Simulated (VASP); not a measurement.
# Mg5Sc (P-62m) in VASP: a series of runs, part 2 of 2

VASP 6.6.1. The steps go on from the part before.

## 3. Single point, PBEsol

This run uses another cell than the first one, of 21.97 Å³/atom.

INCAR

```
PREC     = Accurate       # precision mode
ENCUT    = 520            # plane-wave cutoff, eV
EDIFF    = 1E-7           # SCF threshold, eV
ISMEAR   = 1              # smearing method
SIGMA    = 0.05           # smearing width, eV
LREAL    = False          # projectors in reciprocal space
LASPH    = True           # aspherical terms in the spheres
NELM     = 100            # most SCF steps
ALGO     = Normal         # electronic algorithm
ISIF     = 2              # what is computed and relaxed
LWAVE    = False          # write WAVECAR
LCHARG   = True           # write CHGCAR
GGA      = PS             # functional
LELF     = True           # ELF
LVHAR    = True         
NBANDS   = 20             # bands
```

KPOINTS

```
regular mesh
0
Gamma
  5 5 5
```

POSCAR

```
Mg5Sc
1.0
    5.4966826199      0.0000000000      0.0000000000
   -2.7483418032      4.7602667621      0.0000000000
    0.0000000000      0.0000000000      5.0368919056
Mg Sc
5 1
Direct
    0.0000000000      0.6575430000      0.0000000000
    0.3333333333      0.6666666667      0.5000000000
    0.6575430000      0.0000000000      0.0000000000
    0.6666666667      0.3333333333      0.5000000000
    0.3424570000      0.3424570000      0.0000000000
    0.0000000000      0.0000000000      0.5000000000
```

Potentials or basis: VASP PAW PBE potentials, release 64 (Mg, Sc_sv).

Launch:

```
> cat potpaw_PBE.64/Mg/POTCAR potpaw_PBE.64/Sc_sv/POTCAR > POTCAR
> mpirun -np 1 vasp_std > vasp.out
```

Wall time 68 s (1 thread of AMD EPYC 7R43 (Zen 3), shared host); peak memory 0.22 GiB.

The run converged. Its results:

```yaml
Free_energy: -15.1112 eV
Pressure: 1.3 GPa
Largest_force: 0.016 eV/Å
Band_gap_on_the_k_mesh: zero (an odd number of electrons rules out a gap without spin polarisation)
```

Forces on the atoms (eV/Å):
```
Mg  -0.008  0.014  0.000
Mg   0.000  0.000  0.000
Mg   0.016  0.000  0.000
Mg   0.000  0.000  0.000
Mg  -0.008 -0.014  0.000
Sc   0.000  0.000  0.000
```

Stress tensor (GPa, compression positive):
```
1.19 0.00 0.00
0.00 1.19 0.00
0.00 0.00 1.66
```

Levels at points of the mesh, in eV from the Fermi level:
```csv
k point,band 6,band 7,band 8,band 9,band 10,band 11,band 12,band 13,band 14,band 15
"(0.00, 0.00, 0.00)",-1.75,-1.43,-1.43,-1.38,-0.79,-0.23,-0.23,-0.02,0.65,0.65
```

Caveat: the PAW data sets were made with another functional, which shifts forces and pressure a little.

## 4. Single point, PBEsol

This run uses another cell than the first one, of 22.42 Å³/atom.

INCAR

```
SYSTEM = Mg5Sc
  PREC = Accurate
  ENCUT = 520
  EDIFF = 1E-6
  ISMEAR = 1
  SIGMA = 0.05
  LREAL = .FALSE.
  LASPH = .TRUE.
  NELM = 60
  ALGO = Normal
  ISIF = 2
  LWAVE = .FALSE.
  LCHARG = .TRUE.
  GGA = PS
  LELF = .TRUE.
  LVHAR = .TRUE.
  NBANDS = 20
```

KPOINTS

```
Automatic mesh
0
G
  5 5 5
  0 0 0
```

Changes to POSCAR since step 3:

```diff
@@ -2,5 +2,5 @@
 1.0
-    5.4966826199      0.0000000000      0.0000000000
-   -2.7483418032      4.7602667621      0.0000000000
-    0.0000000000      0.0000000000      5.0368919056
+    5.5345919739      0.0000000000      0.0000000000
+   -2.7672964836      4.7930972255      0.0000000000
+    0.0000000000      0.0000000000      5.0716301889
 Mg Sc
```

Launch:

```
> cat potpaw_PBE.64/Mg/POTCAR potpaw_PBE.64/Sc_sv/POTCAR > POTCAR
> mpirun -np 1 vasp_std > vasp.out
```

Wall time 71 s (1 thread of AMD EPYC 7R43 (Zen 3), shared host); peak memory 0.23 GiB.

The run converged. Its results:

```yaml
Free_energy: -15.1263 eV
Pressure: 0.4 GPa
Largest_force: 0.022 eV/Å
Band_gap_on_the_k_mesh: zero (an odd number of electrons rules out a gap without spin polarisation)
```

Forces on the atoms (eV/Å):
```
Mg  -0.011  0.019  0.000
Mg   0.000  0.000  0.000
Mg   0.022  0.000  0.000
Mg   0.000  0.000  0.000
Mg  -0.011 -0.019  0.000
Sc   0.000  0.000  0.000
```

Stress tensor (GPa, compression positive):
```
0.27 0.00 0.00
0.00 0.27 0.00
0.00 0.00 0.69
```

Levels at points of the mesh, in eV from the Fermi level:
| k point | band 6 | band 7 | band 8 | band 9 | band 10 | band 11 | band 12 | band 13 | band 14 | band 15 |
| --- | --- | --- | --- | --- | --- | --- | --- | --- | --- | --- |
| (0.00, 0.00, 0.00) | -1.73 | -1.40 | -1.40 | -1.36 | -0.78 | -0.23 | -0.23 | -0.03 | 0.65 | 0.65 |

Caveat: the PAW data sets were made with another functional, which shifts forces and pressure a little.

## 5. Single point, PBEsol

This run uses another cell than the first one, of 22.88 Å³/atom.

INCAR

```
SYSTEM = Mg5Sc
PREC = Accurate
ENCUT = 520
EDIFF = 1E-7
ISMEAR = 1
SIGMA = 0.05
LREAL = .FALSE.
LASPH = .TRUE.
NELM = 80
ALGO = Normal
ISIF = 2
LWAVE = .FALSE.
LCHARG = .FALSE.
GGA = PS
NBANDS = 20
```

KPOINTS is that of step 4.

Changes to POSCAR since step 4:

```diff
@@ -2,5 +2,5 @@
 1.0
-    5.5345919739      0.0000000000      0.0000000000
-   -2.7672964836      4.7930972255      0.0000000000
-    0.0000000000      0.0000000000      5.0716301889
+    5.5719890000      0.0000000000      0.0000000000
+   -2.7859950000      4.8254840000      0.0000000000
+    0.0000000000      0.0000000000      5.1058990000
 Mg Sc
```

Potentials or basis: VASP PAW PBE potentials, release 64 (Mg, Sc_sv).

Launch:

```
> cat potpaw_PBE.64/Mg/POTCAR potpaw_PBE.64/Sc_sv/POTCAR > POTCAR
> mpirun -np 1 vasp_std > vasp.out
```

OUTCAR:

```text
SYSTEM = Mg5Sc
   PREC = Accurate
   ENCUT = 520
   EDIFF = 1E-7
   ISMEAR = 1
   LREAL = .FALSE.
   LASPH = .TRUE.
   NELM = 80
   ISIF = 2
   GGA = PS

 ion  position               nearest neighbor table
   1  0.000  0.658  0.000-   4 3.14   4 3.14   2 3.14   2 3.14   3 3.17   5 3.17   3 3.17   5 3.17
                             6 3.19   6 3.19   5 3.31   3 3.31
   2  0.333  0.667  0.500-   3 3.14   3 3.14   1 3.14   1 3.14   5 3.14   5 3.14   4 3.22   6 3.22
                             4 3.22   6 3.22   6 3.22   4 3.22
   3  0.658  0.000  0.000-   2 3.14   2 3.14   4 3.14   4 3.14   1 3.17   1 3.17   5 3.17   5 3.17
[... 548 lines left out ...]
  -------------------------------------------------------------------------------------
  Total       -0.4848791     -0.4848791     -0.1627188      0.0000001      0.0000000     -0.0000000
  in kB       -5.6587525     -5.6587524     -1.8989997      0.0000006      0.0000000     -0.0000000
  external PRESSURE =      -4.4055015 kB  Pullay stress =       0.0000000 kB

 VOLUME and BASIS-vectors are now :
 -----------------------------------------------------------------------------
  energy-cutoff  :      520.00
  volume of cell :      137.29
      direct lattice vectors                 reciprocal lattice vectors
     5.571989000  0.000000000  0.000000000     0.179469127  0.103616568  0.000000000
    -2.785995000  4.825484000  0.000000000     0.000000000  0.207233098  0.000000000
     0.000000000  0.000000000  5.105899000     0.000000000  0.000000000  0.195851896

 POSITION                                       TOTAL-FORCE (eV/Angst)
 -----------------------------------------------------------------------------------
     -1.83191      3.17296      0.00000        -0.014025      0.024293     -0.000000
     -0.00000      3.21699      2.55295        -0.000000     -0.000000      0.000000
      3.66382      0.00000      0.00000         0.028051     -0.000000     -0.000000
      2.78599      1.60849      2.55295        -0.000000     -0.000000      0.000000
      0.95408      1.65252      0.00000        -0.014025     -0.024293      0.000000
      0.00000      0.00000      2.55295        -0.000000     -0.000000      0.000000
 -----------------------------------------------------------------------------------
    total drift:                               -0.000000     -0.000000      0.000000

  FREE ENERGIE OF THE ION-ELECTRON SYSTEM (eV)
  ---------------------------------------------------
  free  energy   TOTEN  =       -15.1262247032 eV

  energy  without entropy=      -15.1274717898  energy(sigma->0) =      -15.12664040
```

OSZICAR:

```text
N       E                     dE             d eps       ncg     rms          rms(c)
DAV:   1     0.120278776831E+03    0.12028E+03   -0.83866E+03   648   0.816E+02
DAV:   2    -0.113351723749E+02   -0.13161E+03   -0.12904E+03   608   0.239E+02
DAV:   3    -0.161994560334E+02   -0.48643E+01   -0.46936E+01   892   0.479E+01
DAV:   4    -0.163350403171E+02   -0.13558E+00   -0.13515E+00   828   0.811E+00
DAV:   5    -0.163396248302E+02   -0.45845E-02   -0.45831E-02   888   0.147E+00    0.562E+00
DAV:   6    -0.152801564354E+02    0.10595E+01   -0.52103E+00   940   0.183E+01    0.211E+00
DAV:   7    -0.151846488956E+02    0.95508E-01   -0.12384E+00  1028   0.783E+00    0.140E+00
DAV:   8    -0.151567865435E+02    0.27862E-01   -0.48847E-01   952   0.575E+00    0.114E+00
DAV:   9    -0.151398238156E+02    0.16963E-01   -0.44724E-01   928   0.525E+00    0.631E-01
DAV:  10    -0.151262583731E+02    0.13565E-01   -0.53622E-02   956   0.172E+00    0.694E-02
DAV:  11    -0.151262346917E+02    0.23681E-04   -0.20589E-03  1024   0.267E-01    0.211E-02
DAV:  12    -0.151262249443E+02    0.97474E-05   -0.50164E-05   936   0.480E-02    0.534E-03
DAV:  13    -0.151262247121E+02    0.23222E-06   -0.35077E-06  1048   0.106E-02    0.855E-04
DAV:  14    -0.151262247032E+02    0.89456E-08   -0.10214E-07   528   0.174E-03
   1 F= -.15126225E+02 E0= -.15126640E+02  d E =0.124709E-02
```

Run time: 79 s. Hardware: 1 thread of AMD EPYC 7R43 (Zen 3), shared host; peak memory 0.23 GiB.

Results:

```
Free energy            : -15.1262 eV
Pressure               : -0.4 GPa
Largest force          : 0.028 eV/Å
Band gap on the k mesh : zero (an odd number of electrons rules out a gap without spin polarisation)
```

Forces on the atoms (eV/Å):
```
Mg  -0.014  0.024  0.000
Mg   0.000  0.000  0.000
Mg   0.028  0.000  0.000
Mg   0.000  0.000  0.000
Mg  -0.014 -0.024  0.000
Sc   0.000  0.000  0.000
```

Levels at points of the mesh, in eV from the Fermi level:
```csv
k point,band 6,band 7,band 8,band 9,band 10,band 11,band 12,band 13,band 14,band 15
"(0.00, 0.00, 0.00)",-1.71,-1.38,-1.38,-1.34,-0.78,-0.23,-0.23,-0.04,0.64,0.64
```

Caveat: the PAW data sets were made with another functional, which shifts forces and pressure a little.

## 6. Overview

```csv
cell,gap on the mesh (eV),pressure (GPa),largest force (eV/Å)
"a = 5.458, b = 5.458, c = 5.002 Å, angles 90.0, 90.0, 120.0°, 6 atoms",none,2.4,0.01
"a = 5.497, b = 5.497, c = 5.037 Å, angles 90.0, 90.0, 120.0°, 6 atoms",none,1.3,0.02
"a = 5.535, b = 5.535, c = 5.072 Å, angles 90.0, 90.0, 120.0°, 6 atoms",none,0.4,0.02
"a = 5.572, b = 5.572, c = 5.106 Å, angles 90.0, 90.0, 120.0°, 6 atoms",none,-0.4,0.03
```

Alike in all rows: task single point; level PBEsol; potentials or basis VASP PAW PBE potentials, release 64 (Mg, Sc_sv); no spin polarisation; k mesh 5 × 5 × 5; cutoff (eV) 520; smearing methfessel-paxton 0.05 eV.

Caveats: the PAW data sets were made with another functional, which shifts forces and pressure a little.

Total energies depend on the potentials used, so only differences within one code and one set of settings carry meaning.
